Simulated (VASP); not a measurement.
# TlF (Fmmm) in VASP: further runs

One crystal, TlF, is run at these levels: PBEsol; tasks: single point.

All numbers are computed with VASP 6.6.1; they aren't measurements. Logs are shortened: lines on timing, memory, paths and dates and some standing lists are left out, and cuts for length are marked.

## Step 1: Starting point

Symmetry: Fmmm, No. 69, orthorhombic system. The conventional cell has a = 5.456 Å, b = 5.468 Å, c = 5.801 Å, α = 90.00°, β = 90.00°, γ = 90.00°. Tl (site symmetry mmm) has 6 F at 2.73 to 2.90 Å as nearest neighbours. Around F (site symmetry mmm) lie 6 Tl at 2.73 to 2.90 Å.

## Step 2: Single point, PBEsol

The input, INCAR:

```
ALGO     = Fast           # electronic algorithm
EDIFF    = 1E-7           # SCF threshold, eV
ENCUT    = 520            # plane-wave cutoff, eV
GGA      = PS             # functional
ISIF     = 2              # what is computed and relaxed
ISMEAR   = 0              # smearing method
LASPH    = True           # aspherical terms in the spheres
LCHARG   = True           # write CHGCAR
LELF     = True           # ELF
LREAL    = False          # projectors in reciprocal space
LVHAR    = True         
LWAVE    = False          # write WAVECAR
NBANDS   = 17             # bands
NELM     = 60             # most SCF steps
PREC     = Accurate       # precision mode
SIGMA    = 0.05           # smearing width, eV
```

The input, KPOINTS:

```
k-points
0
Gamma
  10 10 10
```

The input, POSCAR:

```
TlF
1.0
    0.0000000000      2.9004456100      2.7278440241
    2.7341780272      0.0000000000      2.7278440241
    2.7341780272      2.9004456100      0.0000000000
Tl F
1 1
Direct
    0.0000000000      0.0000000000      0.0000000000
    0.5000000000      0.5000000000      0.5000000000
```

Potentials or basis: VASP PAW PBE potentials, release 64 (Tl_d, F).

Command:

```
> cat potpaw_PBE.64/Tl_d/POTCAR potpaw_PBE.64/F/POTCAR > POTCAR
> mpirun -np 1 vasp_std > vasp.out
```

OUTCAR:

```text
EDIFF = 1E-7
   ENCUT = 520
   GGA = PS
   ISIF = 2
   ISMEAR = 0
   LASPH = True
   LREAL = False
   NELM = 60
   PREC = Accurate

 ion  position               nearest neighbor table
   1  0.000  0.000  0.000-   2 2.73   2 2.73   2 2.73   2 2.73   2 2.90   2 2.90
   2  0.500  0.500  0.500-   1 2.73   1 2.73   1 2.73   1 2.73   1 2.90   1 2.90

  LATTYP: Found a face centered orthorhombic cell.
 ALAT       =     5.4556880482
 B/A-ratio  =     1.0023219814
 C/A-ratio  =     1.0632739938

  Lattice vectors:

 A1 = (   2.7341780272,   2.9004456100,   0.0000000000)
 A2 = (   0.0000000000,   2.9004456100,   2.7278440241)
 A3 = (   2.7341780272,   0.0000000000,   2.7278440241)

Analysis of symmetry for initial positions (statically):
=====================================================================
 Subroutine PRICEL returns:
 Original cell was already a primitive cell.

 Routine SETGRP: Setting up the symmetry group for a
 face centered orthorhombic supercell.

 Subroutine GETGRP returns: Found  8 space group operations
 (whereof  8 operations were pure point group operations)
 out of a pool of  8 trial point group operations.

The static configuration has the point symmetry D_2h.

Analysis of symmetry for dynamics (positions and initial velocities):
=====================================================================
 Subroutine PRICEL returns:
 Original cell was already a primitive cell.

 Routine SETGRP: Setting up the symmetry group for a
 face centered orthorhombic supercell.

 Subroutine GETGRP returns: Found  8 space group operations
 (whereof  8 operations were pure point group operations)
 out of a pool of  8 trial point group operations.

The dynamic configuration has the point symmetry D_2h.

 Subroutine INISYM returns: Found  8 space group operations
 (whereof  8 operations are pure point group operations),
 and found     1 'primitive' translations

----------------------------------------------------------------------------------------

                                     Primitive cell

  volume of cell :      43.2654

  direct lattice vectors                    reciprocal lattice vectors
     0.000000000  2.900445610  2.727844024    -0.182870316  0.172387304  0.183294938
     2.734178027  0.000000000  2.727844024     0.182870316 -0.172387304  0.183294938
     2.734178027  2.900445610  0.000000000     0.182870316  0.172387304 -0.183294938

  length of vectors
     3.981672733  3.862235428  3.986014829     0.311056216  0.311056216  0.311056216

[... 82 lines left out ...]
   EDIFFG = 0.1E-05   stopping-criterion for IOM
   NSW    =      0    number of steps for IOM
   IBRION =     -1    ionic relax: 0-MD 1-quasi-New 2-CG
   NFREE  =      0    steps in history (QN), initial steepest desc. (CG)
   ISIF   =      2    stress and relaxation
   ISYM   =      2    0-nonsym 1-usesym 2-fastsym
   POTIM  = 0.5000    time-step for ionic-motion
   TEBEG  =    0.0;   TEEND  =   0.0 temperature during run
   PSTRESS=    0.0 pullay stress
   NELECT =      20.0000    total number of electrons
   NUPDOWN=      -1.0000    fix difference up-down
   EMIN   =  10.00;   EMAX   =-10.00  energy-range for DOS
   EFERMI =   0.00;   METHOD = LEGACY
   ISMEAR =     0;   SIGMA  =   0.05  broadening in eV -4-tet -1-fermi 0-gaus
   EFERMI_NEDOS =   21; number of points for ismear=-14 and -15
   IALGO  =     68    algorithm
   IMIX   =      4    mixing-type and parameters
     AMIX     =   0.40;   BMIX     =  1.00
     AMIX_MAG =   1.60;   BMIX_MAG =  1.00
  volume/ion in A,a.u.               =      21.63       145.98
  Fermi-wavevector in a.u.,A,eV,Ry     =   1.265818  2.392049 21.800538  1.602294
  Thomas-Fermi vector in A             =   2.399051
   LORBIT       =      0    0 simple, 1 ext, 2 COOP (PROOUT), +10 PAW based schemes
   GGA     = PS    functional components
   LHFCALC =     F    Hartree Fock is set to
   AEXX    =    0.0000 exact exchange contribution
   IVDW    =     0    specifies the selected vdW correction
   LEPSILON=     F    determine dielectric tensor
   LRPA    =     F    only Hartree local field effects (RPA)
 non-spin polarized calculation
 RMM-DIIS sequential band-by-band and
 Gauss-broadening in eV      SIGMA  =   0.05
  energy-cutoff  :      520.00
  volume of cell :       43.27
 maximum number of plane-waves:      1178
 NGX is ok and might be reduce to    30
   NGX = 15   NGY = 15   NGZ = 15

 number of electron      20.0000004 magnetization

 Free energy of the ion-electron system (eV)
  ---------------------------------------------------
  ext. energy  EPLUGINS =         0.00000000
  ---------------------------------------------------
  free energy    TOTEN  =        -7.81478453 eV

  energy without entropy =       -7.81478453  energy(sigma->0) =       -7.81478453

 E-fermi :   2.4749     XC(G=0):  -9.5129

 val. band max:        2.2557756149   @ k =   0.5000   0.0000  -0.0000
 cond. band min:       4.1598690793   @ k =   0.5000   0.0000  -0.0000
 fundamental gap:      1.9040934644
 Fermi energy:         2.4748983709

 k-point     1 :       0.0000    0.0000    0.0000
  band No.  band energies     occupation
      1     -18.6917      2.00000
      2      -7.2030      2.00000
      3      -7.1827      2.00000
      4      -7.1824      2.00000
      5      -7.1118      2.00000
      6      -7.0318      2.00000
[... 457 lines left out ...]
      4      -7.0707      2.00000
      5      -7.0304      2.00000
      6      -6.9967      2.00000
[... 9 lines left out ...]
     16      19.1255      0.00000
     17      20.5309      0.00000

 [... further k-points ...]

------------------------ aborting loop because EDIFF is reached ----------------------------------------

  FORCE on cell =-STRESS in cart. coord.  units (eV):
  Direction    XX          YY          ZZ          XY          YZ          ZX
  --------------------------------------------------------------------------------------
  -------------------------------------------------------------------------------------
  Total       -0.0532185     -0.5624683     -0.0243369      0.0000000      0.0000000     -0.0000000
  in kB       -1.9707531    -20.8289613     -0.9012269      0.0000000      0.0000000     -0.0000000
  external PRESSURE =      -7.9003138 kB  Pullay stress =       0.0000000 kB

 VOLUME and BASIS-vectors are now :
 -----------------------------------------------------------------------------
  energy-cutoff  :      520.00
  volume of cell :       43.27
      direct lattice vectors                 reciprocal lattice vectors
     0.000000000  2.900445610  2.727844024    -0.182870316  0.172387304  0.183294938
     2.734178027  0.000000000  2.727844024     0.182870316 -0.172387304  0.183294938
     2.734178027  2.900445610  0.000000000     0.182870316  0.172387304 -0.183294938

 POSITION                                       TOTAL-FORCE (eV/Angst)
 -----------------------------------------------------------------------------------
      0.00000      0.00000      0.00000         0.000000     -0.000000     -0.000000
      2.73418      2.90045      2.72784        -0.000000      0.000000      0.000000
 -----------------------------------------------------------------------------------
    total drift:                                0.000000      0.000000      0.000000

  FREE ENERGIE OF THE ION-ELECTRON SYSTEM (eV)
  ---------------------------------------------------
  free  energy   TOTEN  =        -7.8147845310 eV

  energy  without entropy=       -7.8147845310  energy(sigma->0) =       -7.81478453
```

OSZICAR:

```text
N       E                     dE             d eps       ncg     rms          rms(c)
DAV:   1     0.993345191654E+02    0.99335E+02   -0.11022E+04  6126   0.109E+03
DAV:   2    -0.615989309505E+01   -0.10549E+03   -0.10254E+03  6683   0.260E+02
DAV:   3    -0.892683169732E+01   -0.27669E+01   -0.27609E+01  7206   0.393E+01
DAV:   4    -0.893938551322E+01   -0.12554E-01   -0.12553E-01  7229   0.293E+00
DAV:   5    -0.893949395401E+01   -0.10844E-03   -0.10844E-03  7314   0.271E-01    0.568E+00
RMM:   6    -0.789183490969E+01    0.10477E+01   -0.26393E+00  6410   0.856E+00    0.291E+00
RMM:   7    -0.783786724851E+01    0.53968E-01   -0.11960E-01  6632   0.175E+00    0.163E+00
RMM:   8    -0.781697588814E+01    0.20891E-01   -0.92785E-02  6319   0.254E+00    0.453E-01
RMM:   9    -0.781440247283E+01    0.25734E-02   -0.66096E-03  7038   0.549E-01    0.103E-01
RMM:  10    -0.781476349867E+01   -0.36103E-03   -0.58246E-04  6522   0.171E-01    0.431E-02
RMM:  11    -0.781478725086E+01   -0.23752E-04   -0.43092E-05  6714   0.475E-02    0.240E-02
RMM:  12    -0.781478710485E+01    0.14601E-06   -0.64656E-05  6837   0.475E-02    0.139E-02
RMM:  13    -0.781478484321E+01    0.22616E-05   -0.43803E-06  6456   0.125E-02    0.748E-03
RMM:  14    -0.781478450718E+01    0.33603E-06   -0.26056E-06  5947   0.103E-02    0.897E-04
RMM:  15    -0.781478453099E+01   -0.23804E-07   -0.11848E-07  4986   0.239E-03
   1 F= -.78147845E+01 E0= -.78147845E+01  d E =-.514557E-12
```

stdout:

```text
POSCAR found type information on POSCAR TlF
 POSCAR found :  2 types and       2 ions
 scaLAPACK will be used
 -----------------------------------------------------------------------------
|                                                                             |
|                                                                             |
|     You enforced a specific xc type in the INCAR file but a different       |
|     I HOPE YOU KNOW WHAT YOU ARE DOING!                                     |
|                                                                             |
 -----------------------------------------------------------------------------

 LDA part: xc-table for (Slater+PW92), standard interpolation
 POSCAR, INCAR and KPOINTS ok, starting setup
 FFT: planning ... GRIDC
 FFT: planning ... GRID_SOFT
 FFT: planning ... GRID
 WAVECAR not read
 entering main loop
```

Run time: 2.1 min. Hardware: 1 thread of Intel Xeon Platinum 8375C at 2.90GHz (Ice Lake), shared host; peak memory 0.25 GiB.

What came out:

```
Free energy            : -7.8148 eV
Pressure               : -0.8 GPa
Band gap on the k mesh : 1.90 eV, direct
```

Caveat: the PAW data sets were made with another functional, which shifts forces and pressure a little; spin-orbit coupling is left out, which as a rule narrows the gap of such compounds by several tenths of an eV. A k mesh can miss the band edges.

## Step 3: Single point, PBEsol

The input, INCAR:

```
SYSTEM = TlF
PREC = Accurate ; ENCUT = 520
EDIFF = 1E-6 ; ISMEAR = 0
SIGMA = 0.05 ; LREAL = .FALSE.
LASPH = .TRUE. ; NELM = 100
ALGO = Fast ; ISIF = 2
LWAVE = .FALSE. ; LCHARG = .FALSE.
GGA = PS ; NBANDS = 17
```

The input, KPOINTS:

```
regular mesh
0
G
  10 10 10
  0 0 0
```

The input, POSCAR:

```
TlF
1.0
    0.0000000000      2.5174252486      3.6210608126
    2.3731142471      0.0000000000      3.6210608126
    2.3731142471      2.5174252486      0.0000000000
Tl F
1 1
Direct
    0.0000000000      0.0000000000      0.0000000000
    0.5000000000      0.5000000000      0.5000000000
```

Potentials or basis: VASP PAW PBE potentials, release 64 (Tl_d, F).

Command:

```
> cat potpaw_PBE.64/Tl_d/POTCAR potpaw_PBE.64/F/POTCAR > POTCAR
> mpirun -np 1 vasp_std > vasp.out
```

It took 1.8 min on 1 thread of Intel Xeon Platinum 8375C at 2.90GHz (Ice Lake), shared host; peak memory 0.27 GiB.

Results (log left out):

- Free energy: -7.2786 eV
- Pressure: 10.7 GPa
- Band gap on the k mesh: 1.29 eV, indirect (least direct gap 1.35 eV)

Stress tensor (GPa, compression positive):
```
21.70  0.00  0.00
 0.00 12.02  0.00
 0.00  0.00 -1.50
```

Levels at points of the mesh, in eV from the valence-band top:
```csv
k point,band 6,band 7,band 8,band 9,band 10,band 11,band 12,band 13,band 14,band 15
"(0.00, 0.00, 0.00)",-9.86,-5.52,-4.58,-4.28,-4.01,6.10,8.15,10.73,11.66,12.13
"(0.50, 0.00, 0.00)",-9.95,-6.70,-3.79,-3.29,0.00,1.35,4.61,8.76,9.24,14.37
"(0.50, 0.50, 0.00)",-9.85,-4.86,-4.64,-4.33,-4.19,1.29,8.96,9.46,10.45,13.84
"(0.50, 0.00, 0.50)",-9.69,-5.48,-5.40,-3.89,-2.53,4.09,5.34,6.88,7.97,10.83
"(0.00, 0.50, 0.50)",-9.69,-5.57,-5.28,-3.96,-2.42,4.78,4.94,6.06,7.29,11.13
```

Caveat: the PAW data sets were made with another functional, which shifts forces and pressure a little; spin-orbit coupling is left out, which as a rule narrows the gap of such compounds by several tenths of an eV.

## Step 4: Single point, PBEsol

The input, INCAR:

```
  PREC = Accurate
  ENCUT = 520
  EDIFF = 1E-6
  ISMEAR = 0
  SIGMA = 0.05
  LREAL = False
  LASPH = True
  NELM = 100
  ALGO = Fast
  ISIF = 2
  LWAVE = False
  LCHARG = True
  GGA = PS
  LELF = True
  LVHAR = True
  NBANDS = 17
```

The input, KPOINTS:

```
regular mesh
0
Gamma
  10 10 10
```

The input, POSCAR:

```
TlF
1.0
    0.0000000000      2.7851416638      2.9583830506
    2.6254838614      0.0000000000      2.9583830506
    2.6254838614      2.7851416638      0.0000000000
Tl F
1 1
Direct
    0.0000000000      0.0000000000      0.0000000000
    0.5000000000      0.5000000000      0.5000000000
```

Command:

```
> cat potpaw_PBE.64/Tl_d/POTCAR potpaw_PBE.64/F/POTCAR > POTCAR
> mpirun -np 1 vasp_std > vasp.out
```

Wall time 1.8 min (1 thread of Intel Xeon Platinum 8375C at 2.90GHz (Ice Lake), shared host); peak memory 0.25 GiB.

Results (log left out):

| Quantity | Value |
| --- | --- |
| Free energy | -7.7897 eV |
| Pressure | -0.2 GPa |
| Band gap on the k mesh | 1.86 eV, direct |

Stress tensor (GPa, compression positive):
```
 2.43  0.00  0.00
 0.00 -0.71  0.00
 0.00  0.00 -2.25
```

Levels at points of the mesh, in eV from the valence-band top:
```
           k point  band 6  band 7  band 8  band 9  band 10  band 11  band 12  band 13  band 14  band 15
(0.00, 0.00, 0.00)   -9.31   -5.02   -2.86   -2.65    -2.53     8.99     9.75    10.57    12.07    13.02
(0.50, 0.00, 0.00)   -9.30   -5.25   -2.43   -2.34     0.00     1.86     6.73     7.93    11.09    14.70
(0.50, 0.50, 0.00)   -9.26   -3.68   -3.14   -2.88    -2.81     3.29     7.38     7.75     9.26    13.53
(0.50, 0.00, 0.50)   -9.23   -3.78   -3.28   -2.77    -2.56     3.81     6.69     7.35     8.80    13.13
(0.00, 0.50, 0.50)   -9.24   -3.87   -3.16   -2.91    -2.37     4.40     6.31     6.60     8.27    13.03
```

Caveat: the PAW data sets were made with another functional, which shifts forces and pressure a little; spin-orbit coupling is left out, which as a rule narrows the gap of such compounds by several tenths of an eV.
